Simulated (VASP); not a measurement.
**How number of MPI ranks and smearing change a VASP run on Cr2O3 (Eskolaite)**

How sensitive are energy, pressure and forces of Cr2O3 (Eskolaite) to the number of MPI ranks and smearing? The series runs use PBEsol. The number of MPI ranks tried: 1 ranks; 2 ranks; 4 ranks; 8 ranks. The smearing tried: ISMEAR = -1, SIGMA = 0.01; ISMEAR = -1, SIGMA = 0.05; ISMEAR = -1, SIGMA = 0.1; ISMEAR = -1, SIGMA = 0.2; ISMEAR = -1, SIGMA = 0.5; ISMEAR = 1, SIGMA = 0.01; ISMEAR = 1, SIGMA = 0.05; ISMEAR = 1, SIGMA = 0.1; ISMEAR = 1, SIGMA = 0.2; ISMEAR = 1, SIGMA = 0.5; ISMEAR = -5. The start is a cell from a database of measured crystal structures.

Main program and level: VASP 6.6.1; PBEsol, spin-polarised from a ferromagnetic start; plane waves and PAW (Cr_pv, O).

### Step 1. The structure

The structure is trigonal, space group R-3c (No. 167). The conventional cell has a = 4.957 Å, b = 4.957 Å, c = 13.592 Å, α = 90.00°, β = 90.00°, γ = 120.00°. Nearest to Cr lie 6 O at 1.96 to 2.01 Å. O has 4 Cr at 1.96 to 2.01 Å nearest. Farther neighbours and most contacts between anions are not listed.

### Step 2. Number of MPI ranks: 1 ranks

The same run on more MPI ranks shows how well it scales. PBEsol restores the gradient expansion of exchange and is tuned for the cells of solids.

Input file INCAR:

```
SYSTEM = Cr2O3
PREC = Accurate
ENCUT = 520
EDIFF = 1E-06
NELM = 100
ISMEAR = -1
SIGMA = 0.05
LREAL = .FALSE.
ALGO = Normal
GGA = PS
NBANDS = 64
ISPIN = 2
MAGMOM = 3 3 3 3 0 0 0 0 0 0
LASPH = .TRUE.
LMAXMIX = 4
LORBIT = 11
LWAVE = .FALSE.
LCHARG = .FALSE.
ISIF = 2
```

Input file POSCAR:

```
Cr2O3
1.0
    2.4785000000      1.4309626422      4.5307666667
   -2.4785000000      1.4309626422      4.5307666667
    0.0000000000     -2.8619252844      4.5307666667
Cr O
4 6
Direct
    0.3474800000      0.3474800000      0.3474800000
    0.1525200000      0.1525200000      0.1525200000
    0.6525200000      0.6525200000      0.6525200000
    0.8474800000      0.8474800000      0.8474800000
    0.5558000000      0.9442000000      0.2500000000
    0.2500000000      0.5558000000      0.9442000000
    0.9442000000      0.2500000000      0.5558000000
    0.4442000000      0.0558000000      0.7500000000
    0.7500000000      0.4442000000      0.0558000000
    0.0558000000      0.7500000000      0.4442000000
```

Input file KPOINTS:

```
Automatic mesh
0
Gamma
5 5 5
0 0 0
```

The projector-augmented-wave data sets are Cr_pv and O (PBE family, release 64).

On the command line:

```
$ mpirun -np 1 vasp_std
```

The log of the run:

```text
[banner, memory and clock lines left out]
running    1 mpi-ranks, on    1 nodes
 distrk:  each k-point on    1 cores,    1 groups
 distr:  one band on    1 cores,    1 groups

 POSCAR found type information on POSCAR CrO
 POSCAR found :  2 types and      10 ions
|                                                                             |
|               ----> ADVICE to this user running VASP <----                  |
|                                                                             |
|     You enforced a specific xc type in the INCAR file but a different       |
|     [... a line on the potential file left out ...]
|     I HOPE YOU KNOW WHAT YOU ARE DOING!                                     |
|                                                                             |

 LDA part: xc-table for (Slater+PW92), standard interpolation
 POSCAR, INCAR and KPOINTS ok, starting setup
 FFT: planning ... GRIDC
 FFT: planning ... GRID_SOFT
 FFT: planning ... GRID
 WAVECAR not read
 entering main loop
       N       E                     dE             d eps       ncg     rms          rms(c)
DAV:   1     0.113992604483E+04    0.11399E+04   -0.44068E+04  4984   0.152E+03
DAV:   2     0.792273167782E+01   -0.11320E+04   -0.10390E+04  4968   0.481E+02
DAV:   3    -0.105127829678E+03   -0.11305E+03   -0.10909E+03  5320   0.163E+02
DAV:   4    -0.107973384956E+03   -0.28456E+01   -0.28277E+01  5480   0.267E+01
DAV:   5    -0.108040638427E+03   -0.67253E-01   -0.67162E-01  6992   0.344E+00    0.447E+01
DAV:   6    -0.931550516021E+02    0.14886E+02   -0.84174E+01  6128   0.639E+01    0.262E+01
DAV:   7    -0.915932490345E+02    0.15618E+01   -0.18064E+01  5912   0.373E+01    0.187E+01
DAV:   8    -0.916996740142E+02   -0.10642E+00   -0.19760E+00  5352   0.619E+00    0.108E+01
DAV:   9    -0.915992234361E+02    0.10045E+00   -0.53694E-01  6192   0.573E+00    0.353E+00
DAV:  10    -0.915996694760E+02   -0.44604E-03   -0.34222E-01  5696   0.520E+00    0.196E+00
DAV:  11    -0.916027429511E+02   -0.30735E-02   -0.40000E-02  5512   0.164E+00    0.406E-01
DAV:  12    -0.916034391252E+02   -0.69617E-03   -0.28320E-03  5560   0.402E-01    0.154E-01
DAV:  13    -0.916035084287E+02   -0.69304E-04   -0.36188E-04  5368   0.110E-01    0.509E-02
DAV:  14    -0.916035036191E+02    0.48097E-05   -0.38472E-05  5408   0.353E-02    0.269E-02
DAV:  15    -0.916035072915E+02   -0.36724E-05   -0.34447E-06  4688   0.100E-02    0.644E-03
DAV:  16    -0.916035077581E+02   -0.46661E-06   -0.34605E-07  3304   0.381E-03
   1 F= -.91603508E+02 E0= -.91603218E+02  d E =-.578880E-03  mag=    11.9984
```

It took 1.9 min on 1 MPI rank of Intel Xeon 6975P-C (Granite Rapids), shared host; peak memory 0.37 GiB.

Lines that name or quote the potential files are left out of all logs, and their timing lines are given in words.

OUTCAR, selected parts (step 2):

```text
ion  position               nearest neighbor table
   1  0.347  0.347  0.347-  10 1.96   8 1.96   9 1.96   5 2.01   7 2.01   6 2.01   2 2.65   3 2.89
                             3 2.89   3 2.89
   2  0.153  0.153  0.153-   9 1.96   8 1.96  10 1.96   5 2.01   7 2.01   6 2.01   1 2.65   4 2.89
                             4 2.89   4 2.89
   3  0.653  0.653  0.653-   7 1.96   5 1.96   6 1.96   8 2.01   9 2.01  10 2.01   4 2.65   1 2.89
                             1 2.89   1 2.89
   4  0.847  0.847  0.847-   6 1.96   5 1.96   7 1.96   8 2.01   9 2.01  10 2.01   3 2.65   2 2.89
                             2 2.89   2 2.89
   5  0.556  0.944  0.250-   3 1.96   4 1.96   1 2.01   2 2.01
   6  0.250  0.556  0.944-   4 1.96   3 1.96   1 2.01   2 2.01
   7  0.944  0.250  0.556-   3 1.96   4 1.96   1 2.01   2 2.01
   8  0.444  0.056  0.750-   1 1.96   2 1.96   3 2.01   4 2.01
   9  0.750  0.444  0.056-   2 1.96   1 1.96   3 2.01   4 2.01
  10  0.056  0.750  0.444-   1 1.96   2 1.96   3 2.01   4 2.01

  LATTYP: Found a trigonal (rhomboedric) cell.
 ALAT       =     5.3589609927
 COS(alpha) =     0.5721942176

 Subroutine GETGRP returns: Found 12 space group operations
 (whereof  6 operations were pure point group operations)

The static configuration has the point symmetry S_6 .
 The point group associated with its full space group is D_3d.

 Found     19 irreducible k-points:

   k-points           NKPTS =     19   k-points in BZ     NKDIM =     19   number of bands    NBANDS=     64

   dimension x,y,z NGX =    40 NGY =   40 NGZ =   40
   dimension x,y,z NGXF=    80 NGYF=   80 NGZF=   80

   ENCUT  =  520.0 eV  38.22 Ry    6.18 a.u.   9.96  9.96  9.96*2*pi/ulx,y,z

   NELECT =      84.0000    total number of electrons

 k-points in reciprocal lattice and weights: Automatic mesh
   0.00000000  0.00000000  0.00000000       0.008
   0.20000000  0.00000000  0.00000000       0.048
   0.40000000 -0.00000000  0.00000000       0.048
   0.20000000  0.20000000  0.00000000       0.048
   0.40000000  0.20000000  0.00000000       0.096
  -0.40000000  0.20000000  0.00000000       0.096
  -0.20000000  0.20000000  0.00000000       0.048
   0.40000000  0.40000000  0.00000000       0.048
  -0.40000000  0.40000000  0.00000000       0.048
[...]
0.40000000  0.40000000  0.40000000       0.016
  -0.40000000  0.40000000  0.40000000       0.048

 average (electrostatic) potential at core
       1 -69.3544       2 -69.3544       3 -69.3544       4 -69.3544       5 -68.8417
       6 -68.8417       7 -68.8417       8 -68.8417       9 -68.8417      10 -68.8417

 E-fermi :   7.6223

 spin component 1
 k-point     1 :       0.0000    0.0000    0.0000
  band No.  band energies     occupation
    ...
     44       6.2188      1.00000
     45       6.9897      1.00000
     46       7.0756      0.99998
     47       7.0756      0.99998
     48       7.4340      0.97738
     49       8.5074      0.00000
     50       8.5074      0.00000
     51       8.5877      0.00000
     52       8.5877      0.00000
     53      10.1561      0.00000
    ...

 k-point     2 :       0.2000    0.0000    0.0000
  band No.  band energies     occupation
    ...
     44       6.3789      1.00000
     45       6.9334      1.00000
     46       6.9397      1.00000
     47       7.0171      0.99999
     48       7.3789      0.99238
     49       8.5632      0.00000
     50       8.5869      0.00000
     51       8.6856      0.00000
     52       8.8605      0.00000
     53       9.9523      0.00000
    ...

 k-point     3 :       0.4000   -0.0000    0.0000
  band No.  band energies     occupation
    ...
     44       6.6182      1.00000
     45       6.6820      1.00000
     46       6.7798      1.00000
     47       6.8765      1.00000
     48       7.1456      0.99993
     49       8.8115      0.00000
     50       8.9309      0.00000
     51       9.0673      0.00000
     52       9.2804      0.00000
     53       9.4306      0.00000
    ...

 k-point     4 :       0.2000    0.2000    0.0000
  band No.  band energies     occupation
    ...
     44       6.5133      1.00000
     45       6.8364      1.00000
     46       6.8845      1.00000
     47       7.0488      0.99999
     48       7.3404      0.99646
     49       8.4078      0.00000
     50       8.6545      0.00000
     51       8.7315      0.00000
     52       8.9774      0.00000
     53       9.7036      0.00000
    ...

 k-point     5 :       0.4000    0.2000    0.0000
  band No.  band energies     occupation
    ...
     44       6.6216      1.00000
     45       6.7183      1.00000
     46       6.7855      1.00000
     47       7.0246      0.99999
     48       7.1943      0.99981
     49       8.4352      0.00000
     50       8.7785      0.00000
     51       8.9922      0.00000
     52       9.2407      0.00000
     53       9.3252      0.00000
    ...

 k-point     6 :      -0.4000    0.2000    0.0000
  band No.  band energies     occupation
    ...
     44       6.7405      1.00000
     45       6.7758      1.00000
     46       6.9054      1.00000
     47       6.9078      1.00000
     48       6.9877      1.00000
     49       8.5947      0.00000
     50       8.7774      0.00000
     51       8.9789      0.00000
     52       9.2141      0.00000
     53       9.5497      0.00000
    ...

  Total       -0.6021395     -0.6021395     -0.2937456     -0.0000000     -0.0000000      0.0000000
  in kB      -10.0061620    -10.0061620     -4.8813707     -0.0000000     -0.0000000      0.0000000
  external PRESSURE =      -8.2978982 kB  Pullay stress =       0.0000000 kB

  energy-cutoff  :      520.00
  volume of cell :       96.41
      direct lattice vectors                 reciprocal lattice vectors
     2.478500000  1.430962642  4.530766667     0.201734920  0.116471711  0.073571066
    -2.478500000  1.430962642  4.530766667    -0.201734920  0.116471711  0.073571066
     0.000000000 -2.861925284  4.530766667     0.000000000 -0.232943421  0.073571066

 POSITION                                       TOTAL-FORCE (eV/Angst)
 -----------------------------------------------------------------------------------
      0.00000      0.00000      4.72305         0.000000     -0.000000      0.586254
      0.00000      0.00000      2.07310         0.000000     -0.000000     -0.586254
      0.00000      0.00000      8.86925         0.000000     -0.000000     -0.586254
      0.00000      0.00000     11.51920         0.000000     -0.000000      0.586254
     -0.96265      1.43096      7.92884        -0.228906     -0.000000     -0.000000
     -0.75793     -1.54916      7.92884         0.114453     -0.198239      0.000000
      1.72057      0.11820      7.92884         0.114453      0.198239      0.000000
      0.96265     -1.43096      5.66346         0.228906     -0.000000      0.000000
      0.75793      1.54916      5.66346        -0.114453      0.198239      0.000000
     -1.72057     -0.11820      5.66346        -0.114453     -0.198239      0.000000
 -----------------------------------------------------------------------------------
    total drift:                               -0.000000     -0.000000      0.000000

  FREE ENERGIE OF THE ION-ELECTRON SYSTEM (eV)
  ---------------------------------------------------
  free  energy   TOTEN  =       -91.6035077581 eV

  energy  without entropy=      -91.6029288779  energy(sigma->0) =      -91.60321832

 total charge
# of ion       s       p       d       tot
------------------------------------------
    1        0.295   6.359   4.107  10.761
    2        0.295   6.359   4.107  10.761
    3        0.295   6.359   4.107  10.761
    4        0.295   6.359   4.107  10.761
    5        1.552   3.482   0.000   5.034
    6        1.552   3.482   0.000   5.034
    7        1.552   3.482   0.000   5.034
    8        1.552   3.482   0.000   5.034
    9        1.552   3.482   0.000   5.034
   10        1.552   3.482   0.000   5.034
--------------------------------------------------
tot         10.492  46.326  16.430  73.248

 magnetization (x)
# of ion       s       p       d       tot
------------------------------------------
    1        0.023   0.032   2.809   2.864
    2        0.023   0.032   2.809   2.864
    3        0.023   0.032   2.809   2.864
    4        0.023   0.032   2.809   2.864
    5       -0.002  -0.007   0.000  -0.009
    6       -0.002  -0.007   0.000  -0.009
    7       -0.002  -0.007   0.000  -0.009
    8       -0.002  -0.007   0.000  -0.009
    9       -0.002  -0.007   0.000  -0.009
   10       -0.002  -0.007   0.000  -0.009
--------------------------------------------------
tot          0.080   0.090  11.236  11.406

[... 6 further parts left out ...]
```

The magnetic state follows from one typed start and may not be the lowest. Experiment finds antiferromagnetic order in this phase (below 307 K, arxiv:2307.11956), so this ferromagnetic run describes another state. The gap is read on the k-mesh alone, so it is an upper bound where the band edges lie off the mesh. The PAW data sets were made with PBE, which is usual practice but a small mismatch for other functionals.

This step gave:

* electronic steps: 16
* electrons: 84
* bands: 64
* irreducible k points: 19
* symmetry operations: 12
* free energy (TOTEN): -91.6035 eV
* energy at zero smearing: -91.6032 eV
* Fermi energy: 7.622 eV
* pressure: -0.8298 GPa
* moment of the cell, from the last line of the log: 12.00 μB
* metallic: no
* valence top at k: 0, 0, 0
* conduction bottom at k: -0.4, 0.2, 0
* least direct gap at k: 0, 0, 0
* gap on the k-mesh: 0.4586 eV
* least direct gap on the k-mesh: 0.6394 eV

Spin moment in the PAW sphere by atom:

| atom | spin moment in the PAW sphere (μB) |
| --- | --- |
| Cr1 | 2.86 |
| Cr2 | 2.86 |
| Cr3 | 2.86 |
| Cr4 | 2.86 |
| O5 | -0.01 |
| O6 | -0.01 |
| O7 | -0.01 |
| O8 | -0.01 |
| O9 | -0.01 |
| O10 | -0.01 |

The series starts at -9.1603 eV an atom and -0.83 GPa, after 16 cycles in 1.9 min.

### Step 3. Number of MPI ranks: 2 ranks

Edit INCAR of step 2 so:

```diff
@@ -18,2 +18,3 @@
 LCHARG = .FALSE.
+KPAR = 2
 ISIF = 2
```

POSCAR is that of step 2.

KPOINTS is that of step 2.

On the command line:

```
$ mpirun -np 2 vasp_std
```

The log of the run:

```text
[banner, memory and clock lines left out]
running    2 mpi-ranks, on    1 nodes
[...]
[... a notice as in an earlier step ...]

 LDA part: xc-table for (Slater+PW92), standard interpolation
 POSCAR, INCAR and KPOINTS ok, starting setup
[...]
entering main loop
       N       E                     dE             d eps       ncg     rms          rms(c)
[... 5 cycles as in an earlier step ...]
DAV:   6    -0.931550516020E+02    0.14886E+02   -0.84174E+01  6128   0.639E+01    0.262E+01
DAV:   7    -0.915932490346E+02    0.15618E+01   -0.18064E+01  5912   0.373E+01    0.187E+01
DAV:   8    -0.916996740140E+02   -0.10642E+00   -0.19760E+00  5352   0.619E+00    0.108E+01
[... 5 cycles as in an earlier step ...]
DAV:  14    -0.916035036191E+02    0.48096E-05   -0.38472E-05  5408   0.353E-02    0.269E-02
DAV:  15    -0.916035072914E+02   -0.36723E-05   -0.34447E-06  4688   0.100E-02    0.644E-03
DAV:  16    -0.916035077580E+02   -0.46654E-06   -0.34606E-07  3304   0.381E-03
   1 F= -.91603508E+02 E0= -.91603218E+02  d E =-.578880E-03  mag=    11.9984
```

Elapsed: 62 s, on 2 MPI ranks; peak memory 0.74 GiB.

OUTCAR, selected parts (step 3):

```text
  Total       -0.6021395     -0.6021395     -0.2937456      0.0000000      0.0000000      0.0000000
  in kB      -10.0061622    -10.0061622     -4.8813713      0.0000000      0.0000000      0.0000000
  external PRESSURE =      -8.2978986 kB  Pullay stress =       0.0000000 kB

 POSITION                                       TOTAL-FORCE (eV/Angst)
 -----------------------------------------------------------------------------------
      0.00000      0.00000      4.72305        -0.000000      0.000000      0.586254
      0.00000      0.00000      2.07310        -0.000000      0.000000     -0.586254
      0.00000      0.00000      8.86925        -0.000000      0.000000     -0.586254
      0.00000      0.00000     11.51920        -0.000000      0.000000      0.586254
     -0.96265      1.43096      7.92884        -0.228906      0.000000      0.000000
     -0.75793     -1.54916      7.92884         0.114453     -0.198239      0.000000
      1.72057      0.11820      7.92884         0.114453      0.198239      0.000000
      0.96265     -1.43096      5.66346         0.228906      0.000000      0.000000
      0.75793      1.54916      5.66346        -0.114453      0.198239      0.000000
     -1.72057     -0.11820      5.66346        -0.114453     -0.198239      0.000000
 -----------------------------------------------------------------------------------
    total drift:                               -0.000000     -0.000000      0.000000

  FREE ENERGIE OF THE ION-ELECTRON SYSTEM (eV)
  ---------------------------------------------------
  free  energy   TOTEN  =       -91.6035077580 eV

  energy  without entropy=      -91.6029288778  energy(sigma->0) =      -91.60321832

[... 3 parts as in an earlier step ...]

[... 1 further part left out ...]
[key lines of the parts left out:]
E-fermi :   7.6223
```

Against the first of the series the energy stays within 0.01 meV an atom and the pressure within 0.01 GPa, after 16 cycles in 62 s.

### Step 4. Number of MPI ranks: 4 ranks

Edit INCAR of step 3 so:

```diff
@@ -18,3 +18,3 @@
 LCHARG = .FALSE.
-KPAR = 2
+KPAR = 4
 ISIF = 2
```

POSCAR is that of step 3.

KPOINTS is that of step 3.

On the command line:

```
$ mpirun -np 4 vasp_std
```

The log of the run:

```text
[banner, memory and clock lines left out]
running    4 mpi-ranks, on    1 nodes
[...]
[... a notice as in an earlier step ...]

 LDA part: xc-table for (Slater+PW92), standard interpolation
 POSCAR, INCAR and KPOINTS ok, starting setup
[...]
entering main loop
       N       E                     dE             d eps       ncg     rms          rms(c)
[... 5 cycles as in an earlier step ...]
DAV:   6    -0.931550516022E+02    0.14886E+02   -0.84174E+01  6128   0.639E+01    0.262E+01
[... 1 cycle as in an earlier step ...]
DAV:   8    -0.916996740141E+02   -0.10642E+00   -0.19760E+00  5352   0.619E+00    0.108E+01
DAV:   9    -0.915992234362E+02    0.10045E+00   -0.53694E-01  6192   0.573E+00    0.353E+00
DAV:  10    -0.915996694759E+02   -0.44604E-03   -0.34222E-01  5696   0.520E+00    0.196E+00
DAV:  11    -0.916027429512E+02   -0.30735E-02   -0.40000E-02  5512   0.164E+00    0.406E-01
DAV:  12    -0.916034391251E+02   -0.69617E-03   -0.28320E-03  5560   0.402E-01    0.154E-01
[... 3 cycles as in an earlier step ...]
DAV:  16    -0.916035077580E+02   -0.46653E-06   -0.34605E-07  3304   0.381E-03
   1 F= -.91603508E+02 E0= -.91603218E+02  d E =-.578880E-03  mag=    11.9984
```

Wall time 35 s (4 MPI ranks); peak memory 1.5 GiB.

From OUTCAR (step 4):

```text
  Total       -0.6021395     -0.6021395     -0.2937456     -0.0000000      0.0000000      0.0000000
  in kB      -10.0061627    -10.0061627     -4.8813709     -0.0000000      0.0000000      0.0000000
  external PRESSURE =      -8.2978988 kB  Pullay stress =       0.0000000 kB

 POSITION                                       TOTAL-FORCE (eV/Angst)
 -----------------------------------------------------------------------------------
      0.00000      0.00000      4.72305         0.000000      0.000000      0.586254
      0.00000      0.00000      2.07310         0.000000      0.000000     -0.586254
      0.00000      0.00000      8.86925         0.000000      0.000000     -0.586254
      0.00000      0.00000     11.51920         0.000000      0.000000      0.586254
     -0.96265      1.43096      7.92884        -0.228906      0.000000     -0.000000
     -0.75793     -1.54916      7.92884         0.114453     -0.198239      0.000000
      1.72057      0.11820      7.92884         0.114453      0.198239      0.000000
      0.96265     -1.43096      5.66346         0.228906      0.000000     -0.000000
      0.75793      1.54916      5.66346        -0.114453      0.198239      0.000000
     -1.72057     -0.11820      5.66346        -0.114453     -0.198239      0.000000
 -----------------------------------------------------------------------------------
    total drift:                               -0.000000     -0.000000      0.000000

[... 5 parts as in an earlier step ...]

[... 1 further part left out ...]
[key lines of the parts left out:]
E-fermi :   7.6223
```

Against the first of the series the energy stays within 0.01 meV an atom and the pressure within 0.01 GPa, after 16 cycles in 35 s.

(Continued in part 2 of 4.)

[Lines on the potential files, build, host, timing and source positions are cut from VASP's logs without a mark.]

[Logs are printed without paths, hosts, clocks, repeated set-up lines and the standing remarks that a program may print on its own settings, such as how far it seeks lower states.]

[Hosts, paths, dates, database ids (printed as entryN), source tags and the programs' standing remarks are cut or masked in the printed files.]

[A measured line is paired with the nearest computed mode of its activity, which favours agreement.]

[In band tables of VASP the shares of atoms and orbitals are scaled to a sum of 1 inside the atoms' spheres.]
